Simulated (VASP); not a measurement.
# NaCl (Fm-3m) in VASP: phonons with PBEsol

Aim: the phonons of NaCl with PBEsol.

All numbers are computed with VASP 6.6.1; they aren't measurements. Logs are shortened: lines on timing, memory, paths and dates and some standing lists are left out, and cuts for length are marked.

**1. The structure**

It takes space group Fm-3m (No. 225, cubic). Conventional cell: a = 5.620 Å, b = 5.620 Å, c = 5.620 Å, α = 90.00°, β = 90.00°, γ = 90.00°. Na (site symmetry m-3m) has 6 Cl at 2.81 Å as nearest neighbours. Cl (site symmetry m-3m) has 6 Na at 2.81 Å as nearest neighbours.

**2. Phonons, PBEsol**

INCAR reads:

```
ALGO     = Normal         # electronic algorithm
EDIFF    = 1E-8           # SCF threshold, eV
ENCUT    = 520            # plane-wave cutoff, eV
GGA      = PS             # functional
IBRION   = 8              # ionic algorithm
ISIF     = 2              # what is computed and relaxed
ISMEAR   = 0              # smearing method
LASPH    = True           # aspherical terms in the spheres
LCHARG   = False          # write CHGCAR
LREAL    = False          # projectors in reciprocal space
LWAVE    = False          # write WAVECAR
NBANDS   = 14             # bands
NELM     = 80             # most SCF steps
NSW      = 1              # ionic steps
PREC     = Accurate       # precision mode
SIGMA    = 0.01           # smearing width, eV
```

KPOINTS reads:

```
k-points
0
Gamma
  8 8 8
```

POSCAR reads:

```
NaCl
1.0
    0.0000000000      2.8100000000      2.8100000000
    2.8100000000      0.0000000000      2.8100000000
    2.8100000000      2.8100000000      0.0000000000
Na Cl
1 1
Direct
    0.0000000000      0.0000000000      0.0000000000
    0.5000000000      0.5000000000      0.5000000000
```

Potentials or basis: VASP PAW PBE potentials, release 64 (Na_pv, Cl).

On the command line:

```
$ cat potpaw_PBE.64/Na_pv/POTCAR potpaw_PBE.64/Cl/POTCAR > POTCAR
$ mpirun -np 1 vasp_std > vasp.out
```

OUTCAR:

```text
EDIFF = 1E-8
   ENCUT = 520
   GGA = PS
   IBRION = 8
   ISIF = 2
   ISMEAR = 0
   LASPH = True
   LREAL = False
   NELM = 80
   NSW = 1
   PREC = Accurate

 ion  position               nearest neighbor table
   1  0.000  0.000  0.000-
   2  0.500  0.500  0.500-

  LATTYP: Found a face centered cubic cell.
 ALAT       =     5.6200000000

  Lattice vectors:

 A1 = (   0.0000000000,   2.8100000000,   2.8100000000)
 A2 = (   2.8100000000,   0.0000000000,   2.8100000000)
 A3 = (   2.8100000000,   2.8100000000,   0.0000000000)

Analysis of symmetry for initial positions (statically):
=====================================================================
 Subroutine PRICEL returns:
 Original cell was already a primitive cell.

 Routine SETGRP: Setting up the symmetry group for a
 face centered cubic supercell.

 Subroutine GETGRP returns: Found 48 space group operations
 (whereof 48 operations were pure point group operations)
 out of a pool of 48 trial point group operations.

The static configuration has the point symmetry O_h .

Analysis of symmetry for dynamics (positions and initial velocities):
=====================================================================
 Subroutine PRICEL returns:
 Original cell was already a primitive cell.

 Routine SETGRP: Setting up the symmetry group for a
 face centered cubic supercell.

 Subroutine GETGRP returns: Found 48 space group operations
 (whereof 48 operations were pure point group operations)
 out of a pool of 48 trial point group operations.

The dynamic configuration has the point symmetry O_h .

 Subroutine INISYM returns: Found 48 space group operations
 (whereof 48 operations are pure point group operations),
 and found     1 'primitive' translations

----------------------------------------------------------------------------------------

                                     Primitive cell

  volume of cell :      44.3761

  direct lattice vectors                    reciprocal lattice vectors
     0.000000000  2.810000000  2.810000000    -0.177935943  0.177935943  0.177935943
     2.810000000  0.000000000  2.810000000     0.177935943 -0.177935943  0.177935943
     2.810000000  2.810000000  0.000000000     0.177935943  0.177935943 -0.177935943

  length of vectors
     3.973940110  3.973940110  3.973940110     0.308194094  0.308194094  0.308194094

  position of ions in fractional coordinates (direct lattice)
     0.000000000  0.000000000  0.000000000
     0.500000000  0.500000000  0.500000000

  ion indices of the primitive-cell ions
   primitive index   ion index
                 1           1
                 2           2

----------------------------------------------------------------------------------------

 KPOINTS: k-points

Automatic generation of k-mesh.
 Grid dimensions read from file:
 generate k-points for:    8    8    8

 Generating k-lattice:

  Cartesian coordinates                     Fractional coordinates (reciprocal lattice)
    -0.022241993  0.022241993  0.022241993     0.125000000  0.000000000  0.000000000
     0.022241993 -0.022241993  0.022241993     0.000000000  0.125000000  0.000000000
     0.022241993  0.022241993 -0.022241993     0.000000000  0.000000000  0.125000000

  Length of vectors
     0.038524262  0.038524262  0.038524262

  Shift w.r.t. Gamma in fractional coordinates (k-lattice)
[... 85 lines left out ...]
  energy-cutoff  :      520.00
  volume of cell :       44.38
 maximum number of plane-waves:      1243
 NGX is ok and might be reduce to    30
   NGX = 15   NGY = 15   NGZ = 15

--------------------------------------- Ionic step        1  -------------------------------------------

 number of electron      14.0000000 magnetization

 Free energy of the ion-electron system (eV)
  ---------------------------------------------------
  ext. energy  EPLUGINS =         0.00000000
  ---------------------------------------------------
  free energy    TOTEN  =        -6.99813729 eV

  energy without entropy =       -6.99813729  energy(sigma->0) =       -6.99813729

 E-fermi :  -0.6728     XC(G=0):  -8.3803

 val. band max:       -0.7233571565   @ k =   0.0000   0.0000   0.0000
 cond. band min:       4.2477440937   @ k =   0.0000   0.0000   0.0000
 fundamental gap:      4.9711012502
 Fermi energy:        -0.6727779530

 k-point     1 :       0.0000    0.0000    0.0000
  band No.  band energies     occupation
      1     -21.3544      2.00000
      2     -21.3544      2.00000
      3     -21.3544      2.00000
      4     -13.3919      2.00000
      5      -0.7234      2.00000
      6      -0.7234      2.00000
      7      -0.7234      2.00000
      8       4.2477      0.00000
      9      10.2845      0.00000
     10      10.2845      0.00000
     11      10.2845      0.00000
     12      12.5190      0.00000
     13      12.5190      0.00000
     14      13.9115      0.00000
[... 377 lines left out ...]
      1     -21.3802      2.00000
      2     -21.3632      2.00000
      3     -21.3591      2.00000
      4     -13.0014      2.00000
      5      -2.4443      2.00000
      6      -1.5215      2.00000
      7      -1.1524      2.00000
      8       7.4504      0.00000
      9       8.7798      0.00000
     10       9.4146      0.00000
     11      10.9395      0.00000
     12      13.5540      0.00000
     13      14.8559      0.00000
     14      15.9436      0.00000

 [... further k-points ...]

------------------------ aborting loop because EDIFF is reached ----------------------------------------

  FORCE on cell =-STRESS in cart. coord.  units (eV):
  Direction    XX          YY          ZZ          XY          YZ          ZX
  --------------------------------------------------------------------------------------
  -------------------------------------------------------------------------------------
  Total       -0.0628105     -0.0628105     -0.0628105      0.0000000     -0.0000000      0.0000000
  in kB       -2.2677425     -2.2677425     -2.2677425      0.0000000     -0.0000000      0.0000000
  external PRESSURE =      -2.2677425 kB  Pullay stress =       0.0000000 kB

 VOLUME and BASIS-vectors are now :
 -----------------------------------------------------------------------------
  energy-cutoff  :      520.00
  volume of cell :       44.38
      direct lattice vectors                 reciprocal lattice vectors
     0.000000000  2.810000000  2.810000000    -0.177935943  0.177935943  0.177935943
     2.810000000  0.000000000  2.810000000     0.177935943 -0.177935943  0.177935943
     2.810000000  2.810000000  0.000000000     0.177935943  0.177935943 -0.177935943

 POSITION                                       TOTAL-FORCE (eV/Angst)
 -----------------------------------------------------------------------------------
      0.00000      0.00000      0.00000        -0.000000      0.000000     -0.000000
      2.81000      2.81000      2.81000         0.000000     -0.000000      0.000000
 -----------------------------------------------------------------------------------
    total drift:                               -0.000000      0.000000      0.000000

  FREE ENERGIE OF THE ION-ELECTRON SYSTEM (eV)
  ---------------------------------------------------
  free  energy   TOTEN  =        -6.9981372855 eV

  energy  without entropy=       -6.9981372855  energy(sigma->0) =       -6.99813729

[... ionic steps 2 to 3 ...]

--------------------------------------- Ionic step        4  -------------------------------------------

------------------------ aborting loop because EDIFF is reached ----------------------------------------

[... ionic steps 5 to 6 ...]

--------------------------------------- Ionic step        7  -------------------------------------------

 Free energy of the ion-electron system (eV)
  ---------------------------------------------------
  ---------------------------------------------------
  free energy    TOTEN  =        -0.19377022 eV

  energy without entropy =       -0.19377022

------------------------ aborting loop because EDIFF is reached ----------------------------------------

 INTERNAL STRAIN TENSOR  FOR ION    2  DIRECTION 1   (eV/Angst):
 -----------------------------------------------------------------------------
     0.00432 -0.00000  0.00000
     0.00000  0.00304  0.00000
     0.00000  0.00000  0.00304

 INTERNAL STRAIN TENSOR FOR ION    2 for displacements in x,y,z  (eV/Angst):
          X           Y           Z          XY          YZ          ZX
  --------------------------------------------------------------------------------
  x     0.00000     0.00000     0.00000     0.00000     0.00000     0.00000
  y     0.00000     0.00000     0.00000     0.00000     0.00000     0.00000
  z     0.00000     0.00000     0.00000     0.00000     0.00000     0.00000

 SECOND DERIVATIVES (NOT SYMMETRIZED)
 ------------------------------------
               1X          1Y          1Z          2X          2Y          2Z
  1X    -1.382177    0.000000    0.000000    1.382177    0.000000    0.000000
  1Y     0.000000   -1.382177    0.000000    0.000000    1.382177    0.000000
  1Z     0.000000    0.000000   -1.382177    0.000000    0.000000    1.382177
  2X     1.366074    0.000000    0.000000   -1.366074    0.000000    0.000000
  2Y     0.000000    1.366074    0.000000    0.000000   -1.366074    0.000000
  2Z     0.000000    0.000000    1.366074    0.000000    0.000000   -1.366074

 Eigenvectors and eigenvalues of the dynamical matrix
 ----------------------------------------------------

   1 f  =    4.910290 THz    30.852260 2PiTHz  163.789634 cm-1    20.307317 meV
             X         Y         Z           dx          dy          dz
      0.000000  0.000000  0.000000     0.350107   -0.697740    0.000000
      2.810000  2.810000  2.810000    -0.280286    0.558591   -0.000000
[... 21 lines left out ...]
   6 f/i=    0.014037 THz     0.088198 2PiTHz    0.468231 cm-1     0.058053 meV
             X         Y         Z           dx          dy          dz
      0.000000  0.000000  0.000000    -0.070677    0.177097    0.595168
      2.810000  2.810000  2.810000    -0.088284    0.221213    0.743429

--------------------------------------------------------------------------------------------------------

 ELASTIC MODULI CONTR FROM IONIC RELAXATION (kBar)
 Direction    XX          YY          ZZ          XY          YZ          ZX
 --------------------------------------------------------------------------------
 XX           0.0000      0.0000      0.0000      0.0000      0.0000      0.0000
 YY           0.0000      0.0000      0.0000      0.0000      0.0000      0.0000
 ZZ           0.0000      0.0000      0.0000      0.0000      0.0000      0.0000
 XY           0.0000      0.0000      0.0000      0.0000      0.0000      0.0000
 YZ           0.0000      0.0000      0.0000      0.0000      0.0000      0.0000
 ZX           0.0000      0.0000      0.0000      0.0000      0.0000      0.0000
 --------------------------------------------------------------------------------
```

It took 76 s on 1 thread of Intel Xeon 6975P-C (Granite Rapids), shared host; peak memory 0.23 GiB.

Results:

```
Highest phonon frequency at Γ, LO-TO splitting left out : 164 cm⁻¹
```

Phonon frequencies in cm⁻¹ (negative: imaginary):
| q point | frequencies |
| --- | --- |
| (0.000, 0.000, 0.000) | 0 0 0 164 164 164 |

Caveat: the PAW data sets were made with another functional, which shifts forces and pressure a little.
